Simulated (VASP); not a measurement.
# KMgF3 (Pm-3m) in VASP: single point with PBEsol

Aim: the single point of KMgF3 with PBEsol.

All numbers are computed with VASP 6.6.1; they aren't measurements. Logs are shortened: lines on timing, memory, paths and dates and some standing lists are left out, and cuts for length are marked.

## (1) The cell of the first run

The structure is cubic, space group Pm-3m (No. 221). Conventional cell: a = 3.986 Å, b = 3.986 Å, c = 3.986 Å, α = 90.00°, β = 90.00°, γ = 90.00°. Within 3.7 Å of K (site symmetry m-3m) lie 12 F at 2.82 Å and 8 Mg at 3.45 Å. Mg (site symmetry m-3m) has 6 F at 1.99 Å within 2.6 Å. F (site symmetry 4/mmm) has 2 Mg at 1.99 Å within 2.6 Å.

## (2) Single point, PBEsol

INCAR

```
PREC = Accurate ; ENCUT = 520
EDIFF = 1E-7 ; ISMEAR = -1
SIGMA = 0.02 ; LREAL = Auto
LASPH = True ; NELM = 80
ALGO = Normal ; ISIF = 2
LWAVE = False ; LCHARG = False
GGA = PS ; NBANDS = 154
```

KPOINTS

```
Automatic mesh
0
Gamma
  2 2 2
```

POSCAR

```
KMgF3
1.0
    7.9718000000      0.0000000000      0.0000000000
    0.0000000000      7.9718000000      0.0000000000
    0.0000000000      0.0000000000      7.9718000000
K Mg F
8 8 24
Direct
    0.2500000000      0.2500000000      0.2500000000
    0.2500000000      0.2500000000      0.7500000000
    0.2500000000      0.7500000000      0.2500000000
    0.2500000000      0.7500000000      0.7500000000
    0.7500000000      0.2500000000      0.2500000000
    0.7500000000      0.2500000000      0.7500000000
    0.7500000000      0.7500000000      0.2500000000
    0.7500000000      0.7500000000      0.7500000000
    0.0000000000      0.0000000000      0.0000000000
    0.0000000000      0.0000000000      0.5000000000
    0.0000000000      0.5000000000      0.0000000000
    0.0000000000      0.5000000000      0.5000000000
    0.5000000000      0.0000000000      0.0000000000
    0.5000000000      0.0000000000      0.5000000000
    0.5000000000      0.5000000000      0.0000000000
    0.5000000000      0.5000000000      0.5000000000
    0.2500000000      0.0000000000      0.0000000000
    0.2500000000      0.0000000000      0.5000000000
    0.2500000000      0.5000000000      0.0000000000
    0.2500000000      0.5000000000      0.5000000000
    0.7500000000      0.0000000000      0.0000000000
    0.7500000000      0.0000000000      0.5000000000
    0.7500000000      0.5000000000      0.0000000000
    0.7500000000      0.5000000000      0.5000000000
    0.0000000000      0.2500000000      0.0000000000
    0.0000000000      0.2500000000      0.5000000000
    0.0000000000      0.7500000000      0.0000000000
    0.0000000000      0.7500000000      0.5000000000
    0.5000000000      0.2500000000      0.0000000000
    0.5000000000      0.2500000000      0.5000000000
    0.5000000000      0.7500000000      0.0000000000
    0.5000000000      0.7500000000      0.5000000000
    0.0000000000      0.0000000000      0.2500000000
    0.0000000000      0.0000000000      0.7500000000
    0.0000000000      0.5000000000      0.2500000000
    0.0000000000      0.5000000000      0.7500000000
    0.5000000000      0.0000000000      0.2500000000
    0.5000000000      0.0000000000      0.7500000000
    0.5000000000      0.5000000000      0.2500000000
    0.5000000000      0.5000000000      0.7500000000
```

Potentials or basis: VASP PAW PBE potentials, release 64 (K_sv, Mg, F).

Command:

```bash
> cat potpaw_PBE.64/K_sv/POTCAR potpaw_PBE.64/Mg/POTCAR potpaw_PBE.64/F/POTCAR > POTCAR
> mpirun -np 1 vasp_std > vasp.out
```

OUTCAR:

```text
PREC = Accurate
   ENCUT = 520
   EDIFF = 1E-7
   ISMEAR = -1
   LREAL = Auto
   LASPH = True
   NELM = 80
   ISIF = 2
   GGA = PS

 ion  position               nearest neighbor table
   1  0.250  0.250  0.250-  17 2.82  18 2.82  19 2.82  20 2.82  25 2.82  26 2.82  29 2.82  30 2.82
                            33 2.82  35 2.82  37 2.82  39 2.82  13 3.45  14 3.45  15 3.45  16 3.45
   2  0.250  0.250  0.750-  17 2.82  18 2.82  19 2.82  20 2.82  25 2.82  26 2.82  29 2.82  30 2.82
                            34 2.82  36 2.82  38 2.82  40 2.82  13 3.45  14 3.45  15 3.45  16 3.45
   3  0.250  0.750  0.250-  17 2.82  18 2.82  19 2.82  20 2.82  27 2.82  28 2.82  31 2.82  32 2.82
                            33 2.82  35 2.82  37 2.82  39 2.82  13 3.45  14 3.45  15 3.45  16 3.45
   4  0.250  0.750  0.750-  17 2.82  18 2.82  19 2.82  20 2.82  27 2.82  28 2.82  31 2.82  32 2.82
                            34 2.82  36 2.82  38 2.82  40 2.82  13 3.45  14 3.45  15 3.45  16 3.45
   5  0.750  0.250  0.250-  21 2.82  22 2.82  23 2.82  24 2.82  25 2.82  26 2.82  29 2.82  30 2.82
                            33 2.82  35 2.82  37 2.82  39 2.82  13 3.45  14 3.45  15 3.45  16 3.45
   6  0.750  0.250  0.750-  21 2.82  22 2.82  23 2.82  24 2.82  25 2.82  26 2.82  29 2.82  30 2.82
                            34 2.82  36 2.82  38 2.82  40 2.82  13 3.45  14 3.45  15 3.45  16 3.45
   7  0.750  0.750  0.250-  21 2.82  22 2.82  23 2.82  24 2.82  27 2.82  28 2.82  31 2.82  32 2.82
                            33 2.82  35 2.82  37 2.82  39 2.82  13 3.45  14 3.45  15 3.45  16 3.45
   8  0.750  0.750  0.750-  21 2.82  22 2.82  23 2.82  24 2.82  27 2.82  28 2.82  31 2.82  32 2.82
                            34 2.82  36 2.82  38 2.82  40 2.82  13 3.45  14 3.45  15 3.45  16 3.45
   9  0.000  0.000  0.000-  17 1.99  21 1.99  25 1.99  27 1.99  33 1.99  34 1.99   7 3.45   8 3.45
[... 45 lines left out ...]
 A1 = (   7.9718000000,   0.0000000000,   0.0000000000)
 A2 = (   0.0000000000,   7.9718000000,   0.0000000000)
 A3 = (   0.0000000000,   0.0000000000,   7.9718000000)

Analysis of symmetry for initial positions (statically):
=====================================================================
 Subroutine PRICEL returns following result:

  LATTYP: Found a simple cubic cell.
 ALAT       =     3.9859000000

  Lattice vectors:

 A1 = (   3.9859000000,   0.0000000000,   0.0000000000)
 A2 = (   0.0000000000,   3.9859000000,   0.0000000000)
 A3 = (   0.0000000000,   0.0000000000,   3.9859000000)

   8 primitive cells build up your supercell.

 Routine SETGRP: Setting up the symmetry group for a
 simple cubic supercell.

 Subroutine GETGRP returns: Found 48 space group operations
 (whereof 48 operations were pure point group operations)
 out of a pool of 48 trial point group operations.

The static configuration has the point symmetry O_h .

Analysis of symmetry for dynamics (positions and initial velocities):
=====================================================================
 Subroutine PRICEL returns following result:

  LATTYP: Found a simple cubic cell.
 ALAT       =     3.9859000000

  Lattice vectors:

 A1 = (   3.9859000000,   0.0000000000,   0.0000000000)
 A2 = (   0.0000000000,   3.9859000000,   0.0000000000)
 A3 = (   0.0000000000,   0.0000000000,   3.9859000000)

   8 primitive cells build up your supercell.

 Routine SETGRP: Setting up the symmetry group for a
 simple cubic supercell.

 Subroutine GETGRP returns: Found 48 space group operations
 (whereof 48 operations were pure point group operations)
 out of a pool of 48 trial point group operations.

The dynamic configuration has the point symmetry O_h .

 Subroutine INISYM returns: Found 48 space group operations
 (whereof 48 operations are pure point group operations),
 and found     8 'primitive' translations

----------------------------------------------------------------------------------------

                                     Primitive cell

  volume of cell :      63.3256

  direct lattice vectors                    reciprocal lattice vectors
     3.985900000  0.000000000  0.000000000     0.250884367  0.000000000  0.000000000
     0.000000000  3.985900000  0.000000000     0.000000000  0.250884367  0.000000000
     0.000000000  0.000000000  3.985900000     0.000000000  0.000000000  0.250884367

  length of vectors
     3.985900000  3.985900000  3.985900000     0.250884367  0.250884367  0.250884367

  position of ions in fractional coordinates (direct lattice)
     0.500000000  0.500000000  0.500000000
     0.000000000  0.000000000  0.000000000
     0.500000000  0.000000000  0.000000000
     0.000000000  0.500000000  0.000000000
     0.000000000  0.000000000  0.500000000

  ion indices of the primitive-cell ions
   primitive index   ion index
                 1           1
                 2           9
                 3          17
                 4          25
                 5          33

----------------------------------------------------------------------------------------

 KPOINTS: Automatic mesh

Automatic generation of k-mesh.
 Grid dimensions read from file:
 generate k-points for:    2    2    2

 Generating k-lattice:

  Cartesian coordinates                     Fractional coordinates (reciprocal lattice)
     0.062721092  0.000000000  0.000000000     0.500000000  0.000000000  0.000000000
     0.000000000  0.062721092  0.000000000     0.000000000  0.500000000  0.000000000
     0.000000000  0.000000000  0.062721092     0.000000000  0.000000000  0.500000000

  Length of vectors
     0.062721092  0.062721092  0.062721092

  Shift w.r.t. Gamma in fractional coordinates (k-lattice)
     0.000000000  0.000000000  0.000000000

 Subroutine IBZKPT returns following result:
 ===========================================

 Found      4 irreducible k-points:

 Following reciprocal coordinates:
            Coordinates               Weight
  0.000000  0.000000  0.000000      1.000000
  0.500000  0.000000  0.000000      3.000000
  0.500000  0.500000  0.000000      3.000000
  0.500000  0.500000  0.500000      1.000000
   k-points           NKPTS =      4   k-points in BZ     NKDIM =      4   number of bands    NBANDS=    154
   number of dos      NEDOS =    301   number of ions     NIONS =     40
   total plane-waves  NPLWV = 216000
   dimension x,y,z NGX =    60 NGY =   60 NGZ =   60
   dimension x,y,z NGXF=   120 NGYF=  120 NGZF=  120
   ions per type =               8   8  24
   NGX,Y,Z   is equivalent  to a cutoff of  12.51, 12.51, 12.51 a.u.
   NGXF,Y,Z  is equivalent  to a cutoff of  25.03, 25.03, 25.03 a.u.
 SYSTEM =  unknown system
   PREC   = accura    normal or accurate (medium, high low for compatibility)
   ISTART =      0    job   : 0-new  1-cont  2-samecut
   ICHARG =      2    charge: 1-file 2-atom 10-const
   ISPIN  =      1    spin polarized calculation?
   LNONCOLLINEAR =      F non collinear calculations
   LSORBIT =      F    spin-orbit coupling
   LASPH  =      T    aspherical Exc in radial PAW
   ENCUT  =  520.0 eV  38.22 Ry    6.18 a.u.  14.82 14.82 14.82*2*pi/ulx,y,z
   NELM   =     80;   NELMIN=  2; NELMDL= -5     # of ELM steps
   EDIFF  = 0.1E-06   stopping-criterion for ELM
   LREAL  =      T    real-space projection
   EDIFFG = 0.1E-05   stopping-criterion for IOM
   NSW    =      0    number of steps for IOM
   IBRION =     -1    ionic relax: 0-MD 1-quasi-New 2-CG
   NFREE  =      0    steps in history (QN), initial steepest desc. (CG)
   ISIF   =      2    stress and relaxation
   ISYM   =      2    0-nonsym 1-usesym 2-fastsym
   POTIM  = 0.5000    time-step for ionic-motion
   TEBEG  =    0.0;   TEEND  =   0.0 temperature during run
   PSTRESS=    0.0 pullay stress
   NELECT =     256.0000    total number of electrons
   NUPDOWN=      -1.0000    fix difference up-down
   EMIN   =  10.00;   EMAX   =-10.00  energy-range for DOS
   EFERMI =   0.00;   METHOD = LEGACY
   ISMEAR =    -1;   SIGMA  =   0.02  broadening in eV -4-tet -1-fermi 0-gaus
   EFERMI_NEDOS =   21; number of points for ismear=-14 and -15
   IALGO  =     38    algorithm
   IMIX   =      4    mixing-type and parameters
     AMIX     =   0.40;   BMIX     =  1.00
     AMIX_MAG =   1.60;   BMIX_MAG =  1.00
  volume/ion in A,a.u.               =      12.67        85.47
  Fermi-wavevector in a.u.,A,eV,Ry     =   1.303962  2.464132 23.134232  1.700318
  Thomas-Fermi vector in A             =   2.434930
   LORBIT       =      0    0 simple, 1 ext, 2 COOP (PROOUT), +10 PAW based schemes
   GGA     = PS    functional components
   LHFCALC =     F    Hartree Fock is set to
   AEXX    =    0.0000 exact exchange contribution
   IVDW    =     0    specifies the selected vdW correction
   LEPSILON=     F    determine dielectric tensor
   LRPA    =     F    only Hartree local field effects (RPA)
 non-spin polarized calculation
  energy-cutoff  :      520.00
  volume of cell :      506.60
 maximum number of plane-waves:     13704
 NGX is ok and might be reduce to    60
   NGX = 29   NGY = 29   NGZ = 29

 number of electron     255.9999666 magnetization

 Free energy of the ion-electron system (eV)
  ---------------------------------------------------
  ext. energy  EPLUGINS =         0.00000000
  ---------------------------------------------------
  free energy    TOTEN  =      -202.11497882 eV

  energy without entropy =     -202.11497882  energy(sigma->0) =     -202.11497882

 E-fermi :  -1.1271     XC(G=0):  -9.9447

 val. band max:       -1.7065461948   @ k =   0.0000   0.0000   0.0000
 cond. band min:       5.4158217929   @ k =   0.0000   0.0000   0.0000
 fundamental gap:      7.1223679877
 Fermi energy:        -1.1270813691

 k-point     1 :       0.0000    0.0000    0.0000
  band No.  band energies     occupation
      1     -27.1831      2.00000
      2     -27.1531      2.00000
      3     -27.1531      2.00000
      4     -27.1531      2.00000
      5     -27.1318      2.00000
      6     -27.1318      2.00000
[... 561 lines left out ...]
    139       9.5671      0.00000
    140       9.5671      0.00000
 [bands above 140 left out]

------------------------ aborting loop because EDIFF is reached ----------------------------------------

  FORCE on cell =-STRESS in cart. coord.  units (eV):
  Direction    XX          YY          ZZ          XY          YZ          ZX
  --------------------------------------------------------------------------------------
  -------------------------------------------------------------------------------------
  Total       -0.5609768     -0.5609768     -0.5609768      0.0000000     -0.0000000      0.0000000
  in kB       -1.7741336     -1.7741336     -1.7741336      0.0000000     -0.0000000      0.0000000
  external PRESSURE =      -1.7741336 kB  Pullay stress =       0.0000000 kB

 VOLUME and BASIS-vectors are now :
 -----------------------------------------------------------------------------
  energy-cutoff  :      520.00
  volume of cell :      506.60
      direct lattice vectors                 reciprocal lattice vectors
     7.971800000  0.000000000  0.000000000     0.125442184  0.000000000  0.000000000
     0.000000000  7.971800000  0.000000000     0.000000000  0.125442184  0.000000000
     0.000000000  0.000000000  7.971800000     0.000000000  0.000000000  0.125442184

 POSITION                                       TOTAL-FORCE (eV/Angst)
 -----------------------------------------------------------------------------------
      1.99295      1.99295      1.99295         0.000000      0.000000      0.000000
      1.99295      1.99295      5.97885         0.000000      0.000000     -0.000000
      1.99295      5.97885      1.99295         0.000000     -0.000000      0.000000
      1.99295      5.97885      5.97885         0.000000     -0.000000     -0.000000
      5.97885      1.99295      1.99295        -0.000000      0.000000      0.000000
      5.97885      1.99295      5.97885         0.000000      0.000000     -0.000000
[... 32 lines left out ...]
      3.98590      3.98590      1.99295         0.000000     -0.000000     -0.000000
      3.98590      3.98590      5.97885         0.000000     -0.000000      0.000000
 -----------------------------------------------------------------------------------
    total drift:                                0.000000     -0.000000      0.000000

  FREE ENERGIE OF THE ION-ELECTRON SYSTEM (eV)
  ---------------------------------------------------
  free  energy   TOTEN  =      -202.1149788204 eV

  energy  without entropy=     -202.1149788204  energy(sigma->0) =     -202.11497882
```

It took 5.3 min on 1 thread of Intel Xeon Platinum 8488C (Sapphire Rapids), shared host; peak memory 0.59 GiB.

What came out:

```
Free energy            : -202.1150 eV
Pressure               : -0.2 GPa
Band gap on the k mesh : 7.12 eV
```

Caveat: the PAW data sets were made with another functional, which shifts forces and pressure a little.
